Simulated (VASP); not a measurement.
# Si32C (a cell with a defect) in VASP: single point with PBE

Aim: the single point of Si32C (a cell with a defect) with PBE.

Program: VASP 6.6.1. These are calculated values, not measurements. Logs are shortened: lines on timing, memory, paths and dates and some standing lists are left out, and cuts for length are marked.

## (1) The cell of the first run

The cell holds a defect, 33 atoms: a = 9.474 Å, b = 9.474 Å, c = 9.474 Å, α = 109.47°, β = 109.47°, γ = 109.47°.

## (2) Single point, PBE

INCAR

```
PREC = Accurate
ENCUT = 520
EDIFF = 1E-6
ISMEAR = -1
SIGMA = 0.01
LREAL = Auto
LASPH = T
NELM = 120
ALGO = Normal
ISIF = 2
LWAVE = F
LCHARG = T
GGA = PE
LELF = T
LVHAR = T
NELECT = 131.0
NBANDS = 88
GGA_COMPAT = F
```

KPOINTS

```
Automatic mesh
0
Gamma
  1 1 1
  0.25 0.25 0.25
```

POSCAR

```
Si32C
1.0
   -5.4697269700      5.4697269700      5.4697269700
    5.4697269700     -5.4697269700      5.4697269700
    5.4697269700      5.4697269700     -5.4697269700
Si C
32 1
Direct
   -0.0127778400     -0.0128711158      0.2398076918
    0.0050943415      0.2551355084      0.0087293116
   -0.0055138700      0.5025689027      0.7544851672
    0.0073051037      0.7517014222      0.5008296125
    0.2552361928      0.0050041931      0.0087269356
    0.2482742005      0.2481817198      0.7618507712
    0.2154634272      0.4867795771      0.5008410816
    0.2490170271      0.7407639122      0.2471815685
    0.5026614767     -0.0056014139      0.7544798530
    0.4868550687      0.2153840691      0.5008315107
    0.5317660810      0.5316594034      0.2731294717
    0.4971973966      0.7472608749     -0.0070582790
    0.7517916361      0.0072141397      0.5008314002
    0.7408539831      0.2489222531      0.2471763875
    0.7473554917      0.4971087491     -0.0070608919
    0.7594913448      0.7593848902      0.7285590964
   -0.0011832423     -0.0012723811      0.5008345976
   -0.0167664555      0.2367917460      0.2433586533
   -0.0028057331      0.4970906430      0.0008388335
    0.0135815966      0.7575923591      0.7536478058
    0.2368849815     -0.0168603325      0.2433534351
    0.2639727279      0.2638780468      0.0267523997
    0.2406961830      0.4942904936      0.7583303085
    0.2553862012      0.7478322902      0.5008276956
    0.4971819756     -0.0029018265      0.0008280992
    0.4943870010      0.2406113946      0.7583222537
    0.4361307819      0.4360521520      0.5010160697
    0.5048631325      0.7606626492      0.2480171543
    0.7576788001      0.0134745121      0.7536452812
    0.7479171240      0.2552929117      0.5008267562
    0.7607660405      0.5047743204      0.2480103160
    0.7380374277      0.7379455898     -0.0251044265
    0.5980730976      0.5979663692      0.5008429807
```

Potentials or basis: VASP PAW PBE potentials, release 64 (Si, C).

The run is started by

```
$ cat potpaw_PBE.64/Si/POTCAR potpaw_PBE.64/C/POTCAR > POTCAR
$ mpirun -np 1 vasp_std > vasp.out
```

OUTCAR:

```text
PREC = Accurate
   ENCUT = 520
   EDIFF = 1E-6
   ISMEAR = -1
   LREAL = Auto
   LASPH = T
   NELM = 120
   ISIF = 2
   GGA = PE
   NELECT = 131.0

 ion  position               nearest neighbor table
   1  0.987  0.987  0.240-  18 2.37  21 2.37  17 2.40  32 2.41
   2  0.005  0.255  0.009-  19 2.34  29 2.35  18 2.36  22 2.37
   3  0.994  0.503  0.754-  19 2.34  23 2.35  30 2.36  20 2.36
   4  0.007  0.752  0.501-  31 2.36  20 2.36  24 2.36  17 2.37
   5  0.255  0.005  0.009-  25 2.34  20 2.35  21 2.36  22 2.37
   6  0.248  0.248  0.762-  23 2.37  26 2.37  17 2.40  22 2.41
   7  0.215  0.487  0.501-  27 2.30  18 2.34  23 2.34  24 2.37
   8  0.249  0.741  0.247-  19 2.34  21 2.35  24 2.36  28 2.36
   9  0.503  0.994  0.754-  25 2.34  26 2.35  24 2.36  29 2.36
  10  0.487  0.215  0.501-  27 2.30  21 2.34  26 2.34  30 2.37
  11  0.532  0.532  0.273-  33 1.84  31 2.35  28 2.35  22 2.48  27 2.89
  12  0.497  0.747  0.993-  25 2.34  28 2.35  23 2.36  32 2.37
  13  0.752  0.007  0.501-  29 2.36  28 2.36  30 2.36  17 2.37
  14  0.741  0.249  0.247-  25 2.34  18 2.35  30 2.36  31 2.36
  15  0.747  0.497  0.993-  19 2.34  31 2.35  26 2.36  32 2.37
  16  0.759  0.759  0.729-  33 1.84  20 2.35  29 2.35  32 2.48  27 2.89
  17  0.999  0.999  0.501-  13 2.37   4 2.37   1 2.40   6 2.40
  18  0.983  0.237  0.243-   7 2.34  14 2.35   2 2.36   1 2.37
  19  0.997  0.497  0.001-  15 2.34   2 2.34   3 2.34   8 2.34
  20  0.014  0.758  0.754-  16 2.35   5 2.35   4 2.36   3 2.36
  21  0.237  0.983  0.243-  10 2.34   8 2.35   5 2.36   1 2.37
  22  0.264  0.264  0.027-   5 2.37   2 2.37   6 2.41  11 2.48
  23  0.241  0.494  0.758-   7 2.34   3 2.35  12 2.36   6 2.37
  24  0.255  0.748  0.501-   9 2.36   8 2.36   4 2.36   7 2.37
  25  0.497  0.997  0.001-  12 2.34   5 2.34   9 2.34  14 2.34
  26  0.494  0.241  0.758-  10 2.34   9 2.35  15 2.36   6 2.37
  27  0.436  0.436  0.501-  33 1.77  10 2.30   7 2.30  16 2.89  11 2.89
  28  0.505  0.761  0.248-  11 2.35  12 2.35  13 2.36   8 2.36
  29  0.758  0.013  0.754-  16 2.35   2 2.35  13 2.36   9 2.36
  30  0.748  0.255  0.501-   3 2.36  14 2.36  13 2.36  10 2.37
  31  0.761  0.505  0.248-  11 2.35  15 2.35   4 2.36  14 2.36
  32  0.738  0.738  0.975-  15 2.37  12 2.37   1 2.41  16 2.48
  33  0.598  0.598  0.501-  27 1.77  11 1.84  16 1.84

  LATTYP: Found a body centered cubic cell.
 ALAT       =    10.9394539400

  Lattice vectors:

 A1 = (  -5.4697269700,   5.4697269700,   5.4697269700)
 A2 = (   5.4697269700,  -5.4697269700,   5.4697269700)
 A3 = (   5.4697269700,   5.4697269700,  -5.4697269700)

Analysis of symmetry for initial positions (statically):
=====================================================================
 Subroutine PRICEL returns:
 Original cell was already a primitive cell.

 Routine SETGRP: Setting up the symmetry group for a
 body centered cubic supercell.

 Subroutine GETGRP returns: Found  1 space group operations
 (whereof  1 operations were pure point group operations)
 out of a pool of 48 trial point group operations.

The static configuration has the point symmetry C_1 .

Analysis of symmetry for dynamics (positions and initial velocities):
=====================================================================
 Subroutine PRICEL returns:
 Original cell was already a primitive cell.

 Routine SETGRP: Setting up the symmetry group for a
 body centered cubic supercell.

 Subroutine GETGRP returns: Found  1 space group operations
 (whereof  1 operations were pure point group operations)
 out of a pool of 48 trial point group operations.

The dynamic configuration has the point symmetry C_1 .

 Subroutine INISYM returns: Found  1 space group operations
 (whereof  1 operations are pure point group operations),
 and found     1 'primitive' translations

----------------------------------------------------------------------------------------

                                     Primitive cell

  volume of cell :     654.5713

  direct lattice vectors                    reciprocal lattice vectors
    -5.469726970  5.469726970  5.469726970     0.000000000  0.091412241  0.091412241
     5.469726970 -5.469726970  5.469726970     0.091412241  0.000000000  0.091412241
     5.469726970  5.469726970 -5.469726970     0.091412241  0.091412241  0.000000000

  length of vectors
     9.473845016  9.473845016  9.473845016     0.129276431  0.129276431  0.129276431

  position of ions in fractional coordinates (direct lattice)
     0.987222160  0.987128884  0.239807692
     0.005094341  0.255135508  0.008729312
     0.994486130  0.502568903  0.754485167
     0.007305104  0.751701422  0.500829612
     0.255236193  0.005004193  0.008726936
     0.248274200  0.248181720  0.761850771
[... 25 lines left out ...]
     0.738037428  0.737945590  0.974895573
     0.598073098  0.597966369  0.500842981

  ion indices of the primitive-cell ions
   primitive index   ion index
                 1           1
                 2           2
                 3           3
                 4           4
                 5           5
                 6           6
[... 25 lines left out ...]
                32          32
                33          33

----------------------------------------------------------------------------------------

 KPOINTS: Automatic mesh

Automatic generation of k-mesh.
 Grid dimensions read from file:
 generate k-points for:    1    1    1

 Generating k-lattice:

  Cartesian coordinates                     Fractional coordinates (reciprocal lattice)
     0.000000000  0.091412241  0.091412241     1.000000000  0.000000000  0.000000000
     0.091412241  0.000000000  0.091412241     0.000000000  1.000000000  0.000000000
     0.091412241  0.091412241  0.000000000     0.000000000  0.000000000  1.000000000

  Length of vectors
     0.129276431  0.129276431  0.129276431

  Shift w.r.t. Gamma in fractional coordinates (k-lattice)
     0.250000000  0.250000000  0.250000000

 Subroutine IBZKPT returns following result:
 ===========================================

 Found      1 irreducible k-points:

 Following reciprocal coordinates:
            Coordinates               Weight
  0.250000  0.250000  0.250000      2.000000
   k-points           NKPTS =      1   k-points in BZ     NKDIM =      1   number of bands    NBANDS=     88
   number of dos      NEDOS =    301   number of ions     NIONS =     33
   total plane-waves  NPLWV = 343000
   dimension x,y,z NGX =    70 NGY =   70 NGZ =   70
   dimension x,y,z NGXF=   140 NGYF=  140 NGZF=  140
   ions per type =              32   1
   NGX,Y,Z   is equivalent  to a cutoff of  12.28, 12.28, 12.28 a.u.
   NGXF,Y,Z  is equivalent  to a cutoff of  24.57, 24.57, 24.57 a.u.
 SYSTEM =  unknown system
   PREC   = accura    normal or accurate (medium, high low for compatibility)
   ISTART =      0    job   : 0-new  1-cont  2-samecut
   ICHARG =      2    charge: 1-file 2-atom 10-const
   ISPIN  =      1    spin polarized calculation?
   LNONCOLLINEAR =      F non collinear calculations
   LSORBIT =      F    spin-orbit coupling
   LASPH  =      T    aspherical Exc in radial PAW
   ENCUT  =  520.0 eV  38.22 Ry    6.18 a.u.  17.62 17.62 17.62*2*pi/ulx,y,z
   NELM   =    120;   NELMIN=  2; NELMDL= -5     # of ELM steps
   EDIFF  = 0.1E-05   stopping-criterion for ELM
   LREAL  =      T    real-space projection
   EDIFFG = 0.1E-04   stopping-criterion for IOM
   NSW    =      0    number of steps for IOM
   IBRION =     -1    ionic relax: 0-MD 1-quasi-New 2-CG
   NFREE  =      0    steps in history (QN), initial steepest desc. (CG)
   ISIF   =      2    stress and relaxation
   ISYM   =      2    0-nonsym 1-usesym 2-fastsym
   POTIM  = 0.5000    time-step for ionic-motion
   TEBEG  =    0.0;   TEEND  =   0.0 temperature during run
   PSTRESS=    0.0 pullay stress
   NELECT =     131.0000    total number of electrons
   NUPDOWN=      -1.0000    fix difference up-down
   EMIN   =  10.00;   EMAX   =-10.00  energy-range for DOS
   EFERMI =   0.00;   METHOD = LEGACY
   ISMEAR =    -1;   SIGMA  =   0.01  broadening in eV -4-tet -1-fermi 0-gaus
   EFERMI_NEDOS =   21; number of points for ismear=-14 and -15
   IALGO  =     38    algorithm
   IMIX   =      4    mixing-type and parameters
     AMIX     =   0.40;   BMIX     =  1.00
     AMIX_MAG =   1.60;   BMIX_MAG =  1.00
  volume/ion in A,a.u.               =      19.84       133.86
  Fermi-wavevector in a.u.,A,eV,Ry     =   0.957590  1.809583 12.476252  0.916979
  Thomas-Fermi vector in A             =   2.086622
   LORBIT       =      0    0 simple, 1 ext, 2 COOP (PROOUT), +10 PAW based schemes
   GGA     = PE    functional components
   LHFCALC =     F    Hartree Fock is set to
   AEXX    =    0.0000 exact exchange contribution
   IVDW    =     0    specifies the selected vdW correction
   LEPSILON=     F    determine dielectric tensor
   LRPA    =     F    only Hartree local field effects (RPA)
 non-spin polarized calculation
  energy-cutoff  :      520.00
  volume of cell :      654.57
 maximum number of plane-waves:     17604
 NGX is ok and might be reduce to    70
   NGX = 35   NGY = 35   NGZ = 35

 number of electron     131.0000001 magnetization

 Free energy of the ion-electron system (eV)
  ---------------------------------------------------
  ext. energy  EPLUGINS =         0.00000000
  ---------------------------------------------------
  free energy    TOTEN  =      -182.94161379 eV

  energy without entropy =     -182.92775085  energy(sigma->0) =     -182.93468232

 E-fermi :   5.6123     XC(G=0):  -9.3520

 val. band max:        5.0731764627   @ k =   0.2500   0.2500   0.2500
 cond. band min:       5.6122814686   @ k =   0.2500   0.2500   0.2500
 fundamental gap:      0.5391050059
 Fermi energy:         5.6122814686

 k-point     1 :       0.2500    0.2500    0.2500
  band No.  band energies     occupation
      1      -7.2437      2.00000
      2      -5.3910      2.00000
      3      -5.3685      2.00000
      4      -5.3246      2.00000
      5      -4.7005      2.00000
      6      -3.7512      2.00000
[... 69 lines left out ...]
     76       7.4101      0.00000
     77       7.4883      0.00000
 [bands above 77 left out]

------------------------ aborting loop because EDIFF is reached ----------------------------------------

  FORCE on cell =-STRESS in cart. coord.  units (eV):
  Direction    XX          YY          ZZ          XY          YZ          ZX
  --------------------------------------------------------------------------------------
  -------------------------------------------------------------------------------------
  Total       -7.9950125     -7.9942312      4.6412482     -3.8875718     -0.0086736     -0.0097441
  in kB      -19.5691873    -19.5672751     11.3602644     -9.5155100     -0.0212301     -0.0238503
  external PRESSURE =      -9.2587327 kB  Pullay stress =       0.0000000 kB

 VOLUME and BASIS-vectors are now :
 -----------------------------------------------------------------------------
  energy-cutoff  :      520.00
  volume of cell :      654.57
      direct lattice vectors                 reciprocal lattice vectors
    -5.469726970  5.469726970  5.469726970     0.000000000  0.091412241  0.091412241
     5.469726970 -5.469726970  5.469726970     0.091412241  0.000000000  0.091412241
     5.469726970  5.469726970 -5.469726970     0.091412241  0.091412241  0.000000000

 POSITION                                       TOTAL-FORCE (eV/Angst)
 -----------------------------------------------------------------------------------
      1.31117      1.31219      9.48748         0.001420      0.000791      0.000777
      1.41540     -1.31991      1.37564         0.002174     -0.002224     -0.001441
      1.43617      6.81748      4.06165         0.000150      0.002632     -0.000623
      6.81105     -1.33224      1.41216         0.001433     -0.001313     -0.001819
     -1.32097      1.41643      1.37571        -0.001970      0.002433     -0.001558
      4.16661      4.16762     -1.45164        -0.000544     -0.000401      0.000942
[... 25 lines left out ...]
      5.33191      5.33291      2.74081         0.002511      0.002272     -0.001721
      2.73889      2.74006      3.80253        -0.002947     -0.002119      0.019160
 -----------------------------------------------------------------------------------
    total drift:                                0.002501     -0.000535      0.020888

  FREE ENERGIE OF THE ION-ELECTRON SYSTEM (eV)
  ---------------------------------------------------
  free  energy   TOTEN  =      -182.9416137941 eV

  energy  without entropy=     -182.9277508505  energy(sigma->0) =     -182.93468232
```

Wall time 2.8 min (1 thread of Intel Xeon 8481C, shared host); peak memory 0.68 GiB.

Results:

| Item | Value |
| --- | --- |
| Free energy | -182.9416 eV |
| Largest force | 0.020 eV/Å |

Forces in eV/Å, atoms in the order of the input:
```
Si   0.001  0.001  0.001
Si   0.002 -0.002 -0.001
Si   0.000  0.003 -0.001
Si   0.001 -0.001 -0.002
Si  -0.002  0.002 -0.002
Si  -0.001  0.000  0.001
Si  -0.005  0.008 -0.004
Si  -0.001 -0.002 -0.001
Si   0.002  0.000 -0.001
Si   0.007 -0.004 -0.003
Si  -0.001 -0.002 -0.001
Si   0.001 -0.002  0.000
Si  -0.001  0.002 -0.002
Si  -0.002 -0.001 -0.001
Si  -0.002  0.001  0.000
Si   0.001 -0.001 -0.001
Si   0.000  0.000  0.004
Si   0.001  0.001  0.003
Si   0.000  0.000  0.002
Si   0.003  0.003 -0.004
Si   0.001  0.000  0.003
Si  -0.001 -0.001 -0.001
Si  -0.002 -0.003  0.003
Si  -0.001  0.000  0.000
Si   0.000  0.001  0.002
Si  -0.002 -0.002  0.003
Si  -0.002 -0.002 -0.010
Si  -0.003  0.001 -0.002
Si   0.003  0.003 -0.003
Si   0.001 -0.002  0.000
Si   0.000 -0.002 -0.002
Si   0.003  0.002 -0.002
C   -0.003 -0.002  0.019
```

Levels at points of the mesh, in eV from the Fermi level:
```csv
k point,band 62,band 63,band 64,band 65,band 66,band 67,band 68,band 69
"(0.25, 0.25, 0.25)",-0.66,-0.62,-0.60,-0.54,0.00,0.63,1.33,1.46
```

Caveat: the k points lie up to 0.81 Å⁻¹ apart, too coarse for converged energies and pressures of a metal; the cell carries a net charge on a neutralising background, which shifts energy and pressure; the cell is charged against a uniform background, so pressure and absolute levels hang on convention; an odd number of electrons without spin polarisation forces a metal; a magnetic or distorted state may lie lower.
